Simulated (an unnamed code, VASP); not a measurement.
# NaCrCl3: VASP beside the unnamed code

Wanted: the spread between two codes on one cell, functional and k mesh. The cell is taken from a series of runs on this material, whose earlier steps may have relaxed, scaled, displaced or heated it; both programs get it as it stands.

Program: the unnamed code. Level of theory: plane waves, with VASP 6.6.1 beside it; RPBE. Results are calculated unless marked as measured.

The structure was built from a prototype and need not be the compound's stable phase.

## (1) Starting point

It takes space group P4/mmm (No. 123, tetragonal). The conventional cell has a = 4.797 Å, b = 4.797 Å, c = 5.392 Å, α = 90.00°, β = 90.00°, γ = 90.00°. Nearest to Cr lie 6 Cl at 2.40 to 2.70 Å. Cl has 2 Cr at 2.40 Å nearest. Nearest to Cl lie 2 Cr at 2.70 Å and 4 Na at 3.39 Å. Nearest to Na lie 4 Cl at 3.39 Å. As first built, before any earlier steps moved the atoms or strained the cell (in the runner's words): all F replaced by Cl and K replaced by Na in the P4/mmm structure of KCrF3. Farther neighbours and most contacts between anions are not listed.

## (2) the unnamed code: relaxation of cell and atoms, RPBE

The unnamed code runs on its default PAW (the set named soft_2) files.

The relaxed volume is the usual yardstick between codes: in a stiff, nearly cubic crystal its relative difference is about their pressure difference at one cell divided by the bulk modulus.

File input.yaml:

```yaml
crystal:
  lattice:
    - [4.79742365, 0.0, 0.0]
    - [0.0, 4.79742365, 0.0]
    - [0.0, 0.0, 5.39162371]
  atoms:
    - { symbol: Cr, position: [0.0, 0.0, 0.0], spin: 3.0 }
    - { symbol: Cl, position: [0.5, 0.0, 0.0] }
    - { symbol: Cl, position: [0.0, 0.5, 0.0] }
    - { symbol: Cl, position: [0.0, 0.0, 0.5] }
    - { symbol: Na, position: [0.5, 0.5, 0.5] }
magnetization:
  spin_polarized: true
kpoints:
  mp_grid: { grid: [5, 5, 4] }
scf:
  occupations: { method: fermi_dirac, width: 0.05 }
hamiltonian:
  xc: rpbe
output:
  forces: true
  stress: true
relax:
  f_tol: 0.02
  max_steps: 50
  cell: {}
```

On the command line:

```bash
dft run input.yaml --threads 1 --pin off --max-ram 4096MiB --backend cpu --events-out ev --progress --plain --runs-dir out
```

Numbers of over 12 decimals in the logs are rounded to 6 here.

The program printed:

```text
Engine: dft, x86_64-unknown-linux-gnu
Pseudopotentials: kind: paw
Pseudopotential: Cr, paw, valence charge 14, recommended cutoff 420 eV (normal), Cr.paw
Pseudopotential: Cl, paw, valence charge 7, recommended cutoff 420 eV (normal), Cl.paw
Pseudopotential: Na, paw, valence charge 9, recommended cutoff 420 eV (normal), Na.paw
Functional definition: RPBE
  parameter kappa = 0.804
  parameter beta = 0.066725
  exchange = rpbe_x(kappa = kappa, mu = beta*pi^2/3)
  correlation = pbe_c(beta = beta)
Crystal: 5 atoms, lattice volume = 124.090 Å³
Basis set: ecut = 420 eV, 2391 PW (Γ), exchange–correlation on 72×72×80 points (8 copies of the dense FFT grid, shifted against one another)
Bands: 29, of which v1, the nominal top of the filled ones, is band 22 counted from 1 (21 counted from 0)
Symmetry: 16 space group operations
Space group: P4/mmm (ITA 123), of the structure as read, at distance tolerance 5.0e-5 Å
Magnetic group: BNS 123.339 (UNI 999), of the structure as read, at distance tolerance 5.0e-5 Å
k-points: 18 of 100
Non-local potential: Cr, projectors of the file, l = 0: 3, l = 1: 2, l = 2: 3, l = 3: 1
Non-local potential: Cl, projectors of the file, l = 0: 2, l = 1: 2, l = 2: 2
Non-local potential: Na, projectors of the file, l = 0: 3, l = 1: 2, l = 2: 1
PAW form: soft (Blöchl's): semilocal exchange-correlation on the pseudo side does not see the compensation charge
PAW frozen core: Cr, regenerated for the run's functional, and the local potential with it (the file was generated under x = pbe(κ = 0.804, μ = 0.219515), c = pbe(β = 0.066725))
PAW frozen core: Cl, regenerated for the run's functional, and the local potential with it (the file was generated under x = pbe(κ = 0.804, μ = 0.219515), c = pbe(β = 0.066725))
PAW frozen core: Na, regenerated for the run's functional, and the local potential with it (the file was generated under x = pbe(κ = 0.804, μ = 0.219515), c = pbe(β = 0.066725))
PAW one-centre angular grid: Cr, 590 points (default); XC on 64 Gauss nodes
PAW one-centre angular grid: Cl, 110 points (default); XC on 64 Gauss nodes
PAW one-centre angular grid: Na, 110 points (default); XC on 64 Gauss nodes
Initial density: superposition of atomic densities (chi_scale 0.1, normalization cell, long waves kept (reshape's long-wave potential 0.02 eV rms))
Starting moments: Σ|m| = 3 μB on 1 of 5 sites
Initial wavefunctions: pseudopotential atomic-orbital guess
Functional: x = rpbe, c = pbe(β = 0.066725)
SCF iter   1: F=—  HF=-8128.063809 eV  |F-HF|=—  |Δ(HF+E_count)|=         —  Δρ=6.51e-2 (↑6.51e-2 ↓2.46e-2)  dr2=5.78e0  dr2_m=1.40e0  M=3.895 μB ∫|m|=3.928 μB  β_m=0.30  ethr=3.10e-3  ⟨swp⟩=6.3  Hψ=4269  notcnv=0
Mixer restart at iter 1: flushing history
preconditioner: auto → Kerker (q_TF=auto, 2.295 Å⁻¹)  [metal: Δε(μ)=0.087 eV  Ē_g=8.813 eV  σ=0.050 eV  W_gap=0.41  n_scr=26 (ndim 8)  ℏωp=17.6 eV  f_vac=0.008  D(μ)=1.90/eV (n_scr^D=6)]
spin=Collinear: Kerker preconditioning applied to the charge; magnetization (m = ρ↑ − ρ↓) channel mixes plain (no charge-response kernel on spin).
SCF iter   2: F=—  HF=-8127.106174 eV  |F-HF|=—  |Δ(HF+E_count)|=   9.58e-1  Δρ=3.67e-2 (↑3.67e-2 ↓2.14e-2)  dr2=1.48e0  dr2_m=7.06e-1  M=3.996 μB ∫|m|=4.038 μB  β_m=0.47  ethr=3.10e-3  ⟨swp⟩=2.7  Hψ=2388  notcnv=0  defer=13
SCF iter   3: F=—  HF=-8127.079597 eV  |F-HF|=—  |Δ(HF+E_count)|=   2.66e-2  Δρ=1.06e-2 (↑1.06e-2 ↓8.99e-3)  dr2=1.85e-1  dr2_m=7.88e-2  M=4.000 μB ∫|m|=4.096 μB  β_m=0.60  ethr=3.10e-3  ⟨swp⟩=2.5  Hψ=2093  notcnv=0  defer=14
SCF iter   4: F=—  HF=-8127.158214 eV  |F-HF|=—  |Δ(HF+E_count)|=         —  Δρ=2.69e-3 (↑2.37e-3 ↓2.69e-3)  dr2=4.87e-2  dr2_m=3.19e-4  M=4.000 μB ∫|m|=4.134 μB  β_m=0.60  ethr=4.20e-4  ⟨swp⟩=2.9  Hψ=2073  notcnv=0  defer=14
Mixer restart at iter 4: flushing history
SCF iter   5: F=—  HF=-8127.162551 eV  |F-HF|=—  |Δ(HF+E_count)|=   4.34e-3  Δρ=1.58e-3 (↑1.43e-3 ↓1.58e-3)  dr2=2.05e-2  dr2_m=3.49e-4  M=4.000 μB ∫|m|=4.142 μB  β_m=0.80  ethr=1.11e-4  ⟨swp⟩=2.0  Hψ=1390  notcnv=0  defer=14
SCF iter   6: F=—  HF=-8127.165273 eV  |F-HF|=—  |Δ(HF+E_count)|=   2.72e-3  Δρ=1.07e-3 (↑1.07e-3 ↓5.67e-4)  dr2=4.63e-3  dr2_m=1.72e-4  M=4.000 μB ∫|m|=4.147 μB  β_m=0.75  ethr=4.65e-5  ⟨swp⟩=2.6  Hψ=1830  notcnv=0  defer=20
SCF iter   7: F=—  HF=-8127.165078 eV  |F-HF|=—  |Δ(HF+E_count)|=   1.94e-4  Δρ=3.95e-4 (↑3.95e-4 ↓3.24e-4)  dr2=1.09e-3  dr2_m=7.40e-6  M=4.000 μB ∫|m|=4.151 μB  β_m=0.87  ethr=1.05e-5  ⟨swp⟩=2.0  Hψ=2002  notcnv=0  defer=22
SCF iter   8: F=—  HF=-8127.165333 eV  |F-HF|=—  |Δ(HF+E_count)|=   2.55e-4  Δρ=2.13e-4 (↑2.13e-4 ↓8.21e-5)  dr2=1.23e-4  dr2_m=9.71e-6  M=4.000 μB ∫|m|=4.150 μB  β_m=0.94  ethr=2.47e-6  ⟨swp⟩=2.0  Hψ=1675  notcnv=0  defer=26
[...]
SCF iter   6: F=—  HF=-8127.291488 eV  |F-HF|=—  |Δ(HF+E_count)|=   1.39e-7  Δρ=1.09e-5 (↑1.09e-5 ↓4.65e-6)  dr2=7.95e-8  dr2_m=4.50e-8  M=4.000 μB ∫|m|=4.172 μB  β_m=0.66  ethr=4.95e-9  ⟨swp⟩=2.0  Hψ=1831  notcnv=0
SCF iter   7: F=-8127.291488 eV  HF=-8127.291488 eV  |F-HF|=3.08e-9  |Δ(HF+E_count)|=   9.50e-8  Δρ=2.69e-6 (↑2.69e-6 ↓1.48e-6)  dr2=8.80e-9  dr2_m=2.07e-9  M=4.000 μB ∫|m|=4.172 μB  ethr=1.81e-10  ⟨swp⟩=2.0  Hψ=3045  notcnv=0
SCF 4 converged in 7 iterations: F = -8127.291488 eV  dr2 = 8.80e-9
relax step   4: F+E_penalty+E_count = -8127.29148801 eV  Δ(F+E_penalty+E_count) = -3.216e-3 eV  max|allowed force component| = 2.509e-29 eV/Å  Δτ_max = 0.0000 Å  P = +0.207 GPa  Ω = 125.140 Å³  energy of the carried Pulay correction = -1.764e-4 eV  (7 SCF iters, dr2 threshold 5.00e-7 eV, accepted)
[...]
relax step   5: F+E_penalty+E_count = -8127.29439337 eV  Δ(F+E_penalty+E_count) = -2.905e-3 eV  max|allowed force component| = 2.560e-29 eV/Å  Δτ_max = 0.0000 Å  P = -0.000 GPa  Ω = 125.874 Å³  energy of the carried Pulay correction = -2.448e-4 eV  (6 SCF iters, dr2 threshold 5.00e-7 eV, accepted)
[...]
relax step   6: F+E_penalty+E_count = -8127.29490973 eV  Δ(F+E_penalty+E_count) = -5.164e-4 eV  max|allowed force component| = 1.530e-29 eV/Å  Δτ_max = 0.0000 Å  P = +0.018 GPa  Ω = 125.874 Å³  stress off target by 3.10e-2 GPa  SCF on the basis re-selected at this cell (its energy is not comparable with the rows above)  (11 SCF iters)
basis re-selected at this cell: Δ(F+E_penalty+E_count) = -5.164e-4 eV, ΔP = +0.018 GPa vs the last step (what re-selecting the basis moved, of the pressure what is left beyond the Pulay correction that the steps carried, after the strain that the cell walked since its last selection, with what the two solves' SCF thresholds leave and, on support functions, any second-order correction that the steps lacked; it is no measure of the basis error at this ecutwfc). The dense FFT grid was sized anew with the basis: this SCF ran on 36×36×36 points, the steps before it on 36×36×40, so part of this shift can come from that change (see relax.cell in the input reference). [rest of the remark cut]
SCF converged after 11 iterations
Magnetization: 4.0000 μB (24.0000 up, 20.0000 down)
Absolute magnetization: 4.1716 μB (∫|ρ↑−ρ↓|, with the PAW one-centre terms)
Spin contamination: 0.0338 ħ² per cell (⟨S²⟩ above its minimum at these occupations)
Per-site moments (μB) at R_I (Å): [(3.500029, 1.027124), (0.00336487, 1.036925), (0.00336487, 1.036925), (-0.000729738, 1.027124), (0.00214184, 1.459520)]
Free energy (F): -8127.294910 eV
Harris-Foulkes:  -8127.294910 eV  (|F-HF|=3.69e-10)
Internal energy: -8127.281805 eV  (E = F + TS)
E sigma→0 (E₀):  -8127.288358 eV
Entropy (-TS):   -0.013104 eV (-2.621 meV/atom)
Fermi energy:    4.714146 eV
--- Per-component energies (eV) ---
  E_band       = -621.286380
  E_kinetic    = 944.963868
  E_local      = -4487.812450  (includes V_loc(G=0)·N_el)
  E_nonlocal   = 283.008147
  E_hartree    = 1752.686556
  E_xc         = -499.759348
  E_vxc        = -591.715054  (∫ρ·V_xc dr)
  E_paw        = -3458.221556  (= ΣΔE_a)
  E_vpaw       = -275.104387  (= ΣTr[D̂ρ^β])
  E_aug_tail   = 0.000599  (compensation charges beyond the density's cutoff)
  E_ewald      = -2661.946048
  E_core_change = -0.201574  (= ΣΔE_core)
  E_smearing   = -0.013104  (= −TS)
  E_closure    = -0.000000  (closes the sum)
  Σ components = -8127.294910   (vs F -8127.294910, Δ=0.00e0)
--- Forces (eV/Å), atoms counted from 1 ---
  atom   1  Cr    -0.00000000    -0.00000000     0.00000000
  atom   2  Cl    -0.00000000     0.00000000     0.00000000
  atom   3  Cl     0.00000000     0.00000000     0.00000000
  atom   4  Cl    -0.00000000    -0.00000000     0.00000000
  atom   5  Na     0.00000000     0.00000000     0.00000000
  max |Σ_I F_I| component: 1.89e-29 eV/Å
--- Stress (GPa, compression-positive) ---
        0.011284       0.000000       0.000000
        0.000000       0.011284       0.000000
        0.000000       0.000000       0.030975
  P = ⅓ Tr σ = 0.0178 GPa (0.178 kbar)
--- Relaxed structure (5 steps of the walk, 5 accepted, 1 SCFs on fresh bases) ---
  F+E_penalty+E_count = -8127.29490973 eV   max|allowed force component| = 1.530e-29 eV/Å   (the final SCF, on the basis selected at the relaxed cell)
  cell:  # Å, volume = 125.8740 Å³
    - [5.027517, 0, 0.0]
    - [0, 5.027517, 0.0]
    - [0.0, 0.0, 4.979996]
  atoms:
    - { symbol: Cr, position: [0, 0, 0.0] }
    - { symbol: Cl, position: [0.5, 0, 0.0] }
    - { symbol: Cl, position: [0, 0.5, 0.0] }
    - { symbol: Cl, position: [0, 0, 0.5] }
    - { symbol: Na, position: [0.5, 0.5, 0.5] }
```

Wall time 28 s (1 thread of AMD EPYC 9R45 (Zen 5), shared host); peak memory 0.51 GiB.

Reading the cycles: dr2 is the Hartree energy of the density residual (eV), the measure of convergence; HF is the Harris–Foulkes estimate of the energy, which meets the free energy F at convergence.

(Part 1 of 2 ends here.)

[Lines on the potential files, build, host, timing and source positions are cut from VASP's logs without a mark.]

[Logs are printed without paths, hosts, clocks, repeated set-up lines and the standing remarks that a program may print on its own settings, such as how far it seeks lower states.]

[Hosts, paths, dates, database ids (printed as entryN), source tags and the programs' standing remarks are cut or masked in the printed files.]

[VASP runs that did not converge can be left out without a line of their own.]
